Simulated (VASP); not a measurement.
# GeRh with PBEsol: from relaxation to properties, part 4 of 5

Aim: relax GeRh, then compute properties on the relaxed cell. The start is a computed cell from the Materials Project.

VASP 6.6.1; PBEsol; plane waves and PAW (Ge_d, Rh_pv).

Still holding for the runs below: Spin-orbit coupling is off here; it would split degenerate levels.

So far. Step 5 (Band structure (PBEsol)): There is no gap at this level. Step 6 (Density of states (PBEsol)): The finer mesh and the other smearing move the Fermi level by -0.02 eV from the 5×5×5 run, a small shift, which tests the Fermi level alone. Of the states within 0.3 eV of the Fermi level, the largest shares in the PAW spheres are Rh d 75 % and Ge p 7 %. The rest lies in smaller channels or between the spheres. The relaxed cell has a = 4.838 Å (conventional setting).

### Step 7. Independent-particle dielectric function (PBEsol)

LOPTICS sums transitions from filled to empty bands. NBANDS is raised for it.

Contents of INCAR:

```
SYSTEM = GeRh
PREC = Accurate
ENCUT = 410
EDIFF = 1E-06
NELM = 100
ISMEAR = 0
SIGMA = 0.05
LREAL = .FALSE.
ALGO = Normal
GGA = PS
NBANDS = 122
LASPH = .TRUE.
LORBIT = 11
LWAVE = .FALSE.
LCHARG = .FALSE.
KPAR = 4
LOPTICS = .TRUE.
NEDOS = 1500
CSHIFT = 0.1
```

Contents of POSCAR:

```
GeRh
1.0
    4.8378848563      0.0000000000      0.0000000000
    0.0000000000      4.8378848563      0.0000000000
    0.0000000000      0.0000000000      4.8378848563
Ge Rh
4 4
Direct
    0.1612964374      0.3387035626      0.6612964374
    0.3387035626      0.6612964374      0.1612964374
    0.6612964374      0.1612964374      0.3387035626
    0.8387035626      0.8387035626      0.8387035626
    0.8674006621      0.6325993379      0.3674006621
    0.6325993379      0.3674006621      0.8674006621
    0.3674006621      0.8674006621      0.6325993379
    0.1325993379      0.1325993379      0.1325993379
```

Contents of KPOINTS:

```
Automatic mesh
0
Gamma
7 7 7
0 0 0
```

PAW data sets: Ge_d and Rh_pv (PBE family, release 64).

Launch:

```console
> mpirun -np 4 vasp_std
```

Log:

```text
[... set-up lines as in an earlier step ...]
 entering main loop
       N       E                     dE             d eps       ncg     rms          rms(c)
DAV:   1     0.134307358411E+04    0.13431E+04   -0.36989E+04  9186   0.223E+03
DAV:   2     0.156317195523E+03   -0.11868E+04   -0.10670E+04  5856   0.569E+02
DAV:   3    -0.490094517282E+02   -0.20533E+03   -0.19672E+03  6326   0.151E+02
DAV:   4    -0.583254602468E+02   -0.93160E+01   -0.92408E+01  6838   0.350E+01
DAV:   5    -0.584581748756E+02   -0.13271E+00   -0.13263E+00  6904   0.460E+00    0.226E+01
DAV:   6    -0.571227623770E+02    0.13354E+01   -0.20731E+00  6704   0.802E+00    0.803E+00
DAV:   7    -0.568166876121E+02    0.30607E+00   -0.32055E-01  7944   0.509E+00    0.610E+00
DAV:   8    -0.567141294661E+02    0.10256E+00   -0.16552E-01  7216   0.175E+00    0.599E-01
DAV:   9    -0.567111134740E+02    0.30160E-02   -0.13500E-02  8024   0.727E-01    0.205E-01
DAV:  10    -0.567110835744E+02    0.29900E-04   -0.74818E-04  6568   0.123E-01    0.713E-02
DAV:  11    -0.567110911310E+02   -0.75566E-05   -0.36946E-05  7936   0.272E-02    0.267E-02
DAV:  12    -0.567110943436E+02   -0.32125E-05   -0.63974E-06  7464   0.174E-02    0.412E-03
DAV:  13    -0.567110935832E+02    0.76037E-06   -0.37956E-07  4016   0.322E-03
   1 F= -.56711094E+02 E0= -.56709695E+02  d E =-.279780E-02
 optical routines
 imaginary and real dielectric function
 recalculating local potential from charge density
 direction            1
 direction            2
 direction            3
```

It took 56 s on 4 MPI ranks of AMD EPYC 7R43, shared host; peak memory 1.9 GiB.

Parts of OUTCAR (step 7):

```text
   k-points           NKPTS =     24   k-points in BZ     NKDIM =     24   number of bands    NBANDS=    122

   NELECT =     116.0000    total number of electrons

 E-fermi :  10.7121

 k-point     1 :       0.0000    0.0000    0.0000
  band No.  band energies     occupation
    ...
     55       9.5713      2.00000
     56       9.5713      2.00000
     57      10.5471      2.00000
     58      10.5471      2.00000
     59      10.5471      2.00000
     60      12.6215      0.00000
     61      12.6215      0.00000
     62      12.6215      0.00000
     63      14.1810      0.00000
     64      14.1810      0.00000
    ...

  Total       -0.0846067     -0.0846067     -0.0846067     -0.0000000      0.0000000      0.0000000
  in kB       -1.1971501     -1.1971501     -1.1971501     -0.0000000      0.0000000      0.0000000
  external PRESSURE =      -1.1971501 kB  Pullay stress =       0.0000000 kB

 POSITION                                       TOTAL-FORCE (eV/Angst)
 -----------------------------------------------------------------------------------
      0.78033      1.63861      3.19928         0.000091     -0.000091      0.000091
      1.63861      3.19928      0.78033        -0.000091      0.000091      0.000091
      3.19928      0.78033      1.63861         0.000091      0.000091     -0.000091
      4.05755      4.05755      4.05755        -0.000091     -0.000091     -0.000091
      4.19638      3.06044      1.77744        -0.000957      0.000957     -0.000957
      3.06044      1.77744      4.19638         0.000957     -0.000957     -0.000957
      1.77744      4.19638      3.06044        -0.000957     -0.000957      0.000957
      0.64150      0.64150      0.64150         0.000957      0.000957      0.000957
 -----------------------------------------------------------------------------------
    total drift:                               -0.000001      0.000000      0.000000

  FREE ENERGIE OF THE ION-ELECTRON SYSTEM (eV)
  ---------------------------------------------------
  free  energy   TOTEN  =       -56.7110935832 eV

  energy  without entropy=      -56.7082957836  energy(sigma->0) =      -56.70969468

 plasma frequency squared (from intraband transitions) (eV^2)
  --------------------------------------------------------------------------------------
       3.214      -0.000       0.000
      -0.000       3.214      -0.000
       0.000      -0.000       3.214

[... 8 parts as in an earlier step ...]

[... 8 further parts left out ...]
```

These are independent-particle spectra without excitons or local fields, and fine structure depends on the mesh and on CSHIFT. The intraband (Drude) part is not in this spectrum.

Numbers from this step:

```
bands                   : 122
free energy (TOTEN)     : -56.7111 eV
energy at zero smearing : -56.7097 eV
Fermi energy            : 10.71 eV
pressure                : -0.1197 GPa
```

The imaginary dielectric function, xx has structure finer than the step of the table below, so its rows give means over 0.5 eV, whole bins alone (the curve runs from 0 to 25.0 eV). Peaks (eV: height): 0.37: 54.1, 2.10: 26.2.

Imaginary dielectric function, xx against photon energy; means over each step:

```
photon energy (eV)  imaginary dielectric function, xx
               0.5                               42.7
               1.0                               23.8
               1.5                               14.7
               2.0                               23.7
               2.5                               19.1
               3.0                               14.1
               3.5                               12.5
               4.0                               14.0
               4.5                               12.8
               5.0                               13.8
               5.5                               14.4
               6.0                               13.2
               6.5                               10.7
               7.0                               8.84
               7.5                               7.33
               8.0                               6.23
               8.5                               5.35
               9.0                               4.68
               9.5                               4.27
              10.0                               3.71
              10.5                               3.23
              11.0                               3.18
              11.5                               2.98
              12.0                               2.64
              12.5                               2.62
              13.0                               2.44
              13.5                               2.18
              14.0                               1.93
              14.5                               1.62
              15.0                               1.42
              15.5                               1.26
              16.0                               1.17
              16.5                               1.17
              17.0                               1.13
              17.5                               1.08
              18.0                               1.05
              18.5                               1.05
              19.0                              0.931
              19.5                              0.898
              20.0                              0.856
              20.5                              0.794
              21.0                              0.737
              21.5                              0.652
              22.0                              0.601
              22.5                              0.570
              23.0                              0.524
              23.5                              0.509
              24.0                              0.519
              24.5                              0.477
```

Real dielectric function, xx against photon energy:

```
photon energy (eV)  real dielectric function, xx
                 0                          73.9
                 1                          9.58
                 2                          16.2
                 3                          4.45
                 4                          5.14
                 5                          3.40
                 6                         -2.75
                 7                         -3.17
                 8                         -3.06
                 9                         -2.36
                10                         -2.23
                11                         -1.48
                12                         -1.55
                13                         -1.48
                14                         -1.45
                15                         -1.11
                16                        -0.734
                17                        -0.566
                18                        -0.409
                19                        -0.349
                20                        -0.304
                21                        -0.249
                22                        -0.118
                23                       -0.0215
                24                        0.0714
```

[end of part 4 of 5]

[Lines on the potential files, build, host, timing and source positions are cut from VASP's logs without a mark.]

[Logs are printed without paths, hosts, clocks, repeated set-up lines and the standing remarks that a program may print on its own settings, such as how far it seeks lower states.]

[Hosts, paths, dates, database ids (printed as entryN), source tags and the programs' standing remarks are cut or masked in the printed files.]

[A measured line is paired with the nearest computed mode of its activity, which favours agreement.]

[In band tables of VASP the shares of atoms and orbitals are scaled to a sum of 1 inside the atoms' spheres.]
